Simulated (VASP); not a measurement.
Cu3H6Cl2O6 (a cell with a defect): single point with PBE

The system is Cu3H6Cl2O6 (a cell with a defect).

```
Cu H Cl O
1.0
     3.44764    1.99049    4.72714
    -3.44764    1.99049    4.72714
     0.00000   -3.98099    4.72714
Cu H Cl O
3 6 2 6
Cartesian
  0.2043 0.1735 7.0846
  0.1484 1.7395 4.5384
  -2.0887 -0.9223 5.0131
  -0.6122 -2.1957 6.4694
  2.1877 1.6341 6.3447
  -2.0069 1.2606 5.3560
  0.9132 2.1910 8.0018
  -1.8450 -0.5530 8.7509
  1.3732 -1.4698 7.4807
  -0.0059 -0.1182 2.9649
  -0.1122 -0.0548 11.1693
  -1.1519 0.9193 5.4153
  -0.7139 -1.3002 5.9095
  1.4189 0.9629 5.8771
  1.4855 -0.7598 8.2177
  0.3005 1.5560 8.4452
  -1.0298 -1.0319 8.4309
```

```json
{"Program": "VASP 6.6.1", "Task": "single point", "Functional": "PBE", "Potentials or basis": "VASP PAW PBE potentials, release 64 (Cu, H, Cl, O)", "Cutoff": "520 eV", "k mesh": "2 × 2 × 2", "Occupations": "fermi-dirac, width 0.05 eV", "Spin": "no spin polarisation"}
```

```
Pressure               : 4.8 GPa
Largest force          : 6.063 eV/Å
Band gap on the k mesh : none (metal or under the smearing width)
```

Forces on the atoms (eV/Å):
```
Cu  -1.807 -0.434  0.319
Cu   1.839  2.175 -0.041
Cu  -0.873 -0.398  0.574
H   -0.630  1.967 -1.210
H   -1.966 -1.874 -0.954
H   -2.904  2.217  0.195
H   -0.465  0.362 -0.288
H    0.754 -0.563  0.124
H    1.240  0.761  1.140
Cl   0.528  0.233 -0.716
Cl   0.466  0.136 -0.316
O    0.919 -2.195  1.211
O    3.889 -3.427  3.145
O    1.373  1.709 -0.285
O   -0.607 -2.915 -0.700
O   -1.073  1.316 -1.248
O   -0.684  0.929 -0.952
```

Stress tensor (GPa, compression positive):
```
 6.17 -4.84  1.13
-4.84  2.62 -1.25
 1.13 -1.25  5.72
```

Levels at points of the mesh, in eV from the Fermi level:
```
           k point  band 41  band 42  band 43  band 44  band 45  band 46  band 47  band 48  band 49  band 50
(0.00, 0.00, 0.00)    -0.74    -0.47    -0.22    -0.08     0.13     0.42     0.81     3.67     6.10     6.79
(0.50, 0.00, 0.00)    -0.78    -0.57    -0.36    -0.16     0.09     0.31     0.71     5.22     5.75     7.03
(0.00, 0.50, 0.00)    -0.76    -0.46    -0.28    -0.12     0.17     0.41     0.83     5.18     5.66     6.53
(0.00, 0.00, 0.50)    -0.89    -0.34    -0.23    -0.16    -0.04     0.40     0.52     5.16     5.60     6.62
(0.50, 0.50, 0.00)    -0.93    -0.74    -0.57    -0.20    -0.03     0.50     0.70     5.77     5.95     6.52
(0.50, 0.00, 0.50)    -0.79    -0.55    -0.48    -0.26    -0.14     0.03     0.54     5.83     6.19     6.59
(0.00, 0.50, 0.50)    -0.75    -0.53    -0.33    -0.18    -0.03     0.40     0.53     5.72     5.98     6.52
(0.50, 0.50, 0.50)    -0.74    -0.53    -0.39    -0.33    -0.10     0.27     0.49     5.57     5.85     6.70
```

It took 2.4 min on 1 thread of AMD EPYC 9R45 (Zen 5) (shared host), peak memory 0.32 GiB.

Caveat: the k mesh is coarse (spacing up to 0.57 Å⁻¹), so the values aren't converged; an odd number of electrons without spin polarisation forces a metal; a magnetic or distorted state may lie lower; the run has no spin polarisation; semilocal functionals often make such compounds metallic where correlation or magnetic order opens a gap, which also shifts bond lengths. With open d or f shells a metallic result of PBE can be an artefact of self-interaction; +U or a hybrid may open a gap.
